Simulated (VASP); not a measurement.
**LuAs: single point with PBE**

Crystal: LuAs.

```
CELL_PARAMETERS angstrom
0.00000 2.83819 2.83819
2.83819 0.00000 2.83819
2.83819 2.83819 0.00000
ATOMIC_POSITIONS crystal
Lu 0.50000 0.50000 0.50000
As 0.00000 0.00000 0.00000
```

The cell is a database's computed one.

```yaml
Program: VASP 6.6.1
Task: single point
Functional: PBE
Potentials_or_basis: VASP PAW PBE potentials, release 64 (Lu, As)
Cutoff: 520 eV
k_mesh: 7 × 7 × 7
Occupations: gaussian, width 0.1 eV
Spin: no spin polarisation
```

The pressure is 1.4 GPa and the band gap on the k mesh is none (metal or under the smearing width).

Levels at points of the mesh, in eV from the Fermi level:
```tsv
k point	band 13	band 14	band 15	band 16	band 17	band 18
(0.00, 0.00, 0.00)	0.79	0.79	0.79	1.68	1.68	1.68
```

Run time: 20 s on 1 thread of Intel(R) Xeon(R) Platinum 8375C CPU @ 2.90GHz (Ice Lake), with other jobs on the host, peak memory 0.18 GiB.

The run has no spin-orbit coupling, so splittings on Lu are missing.
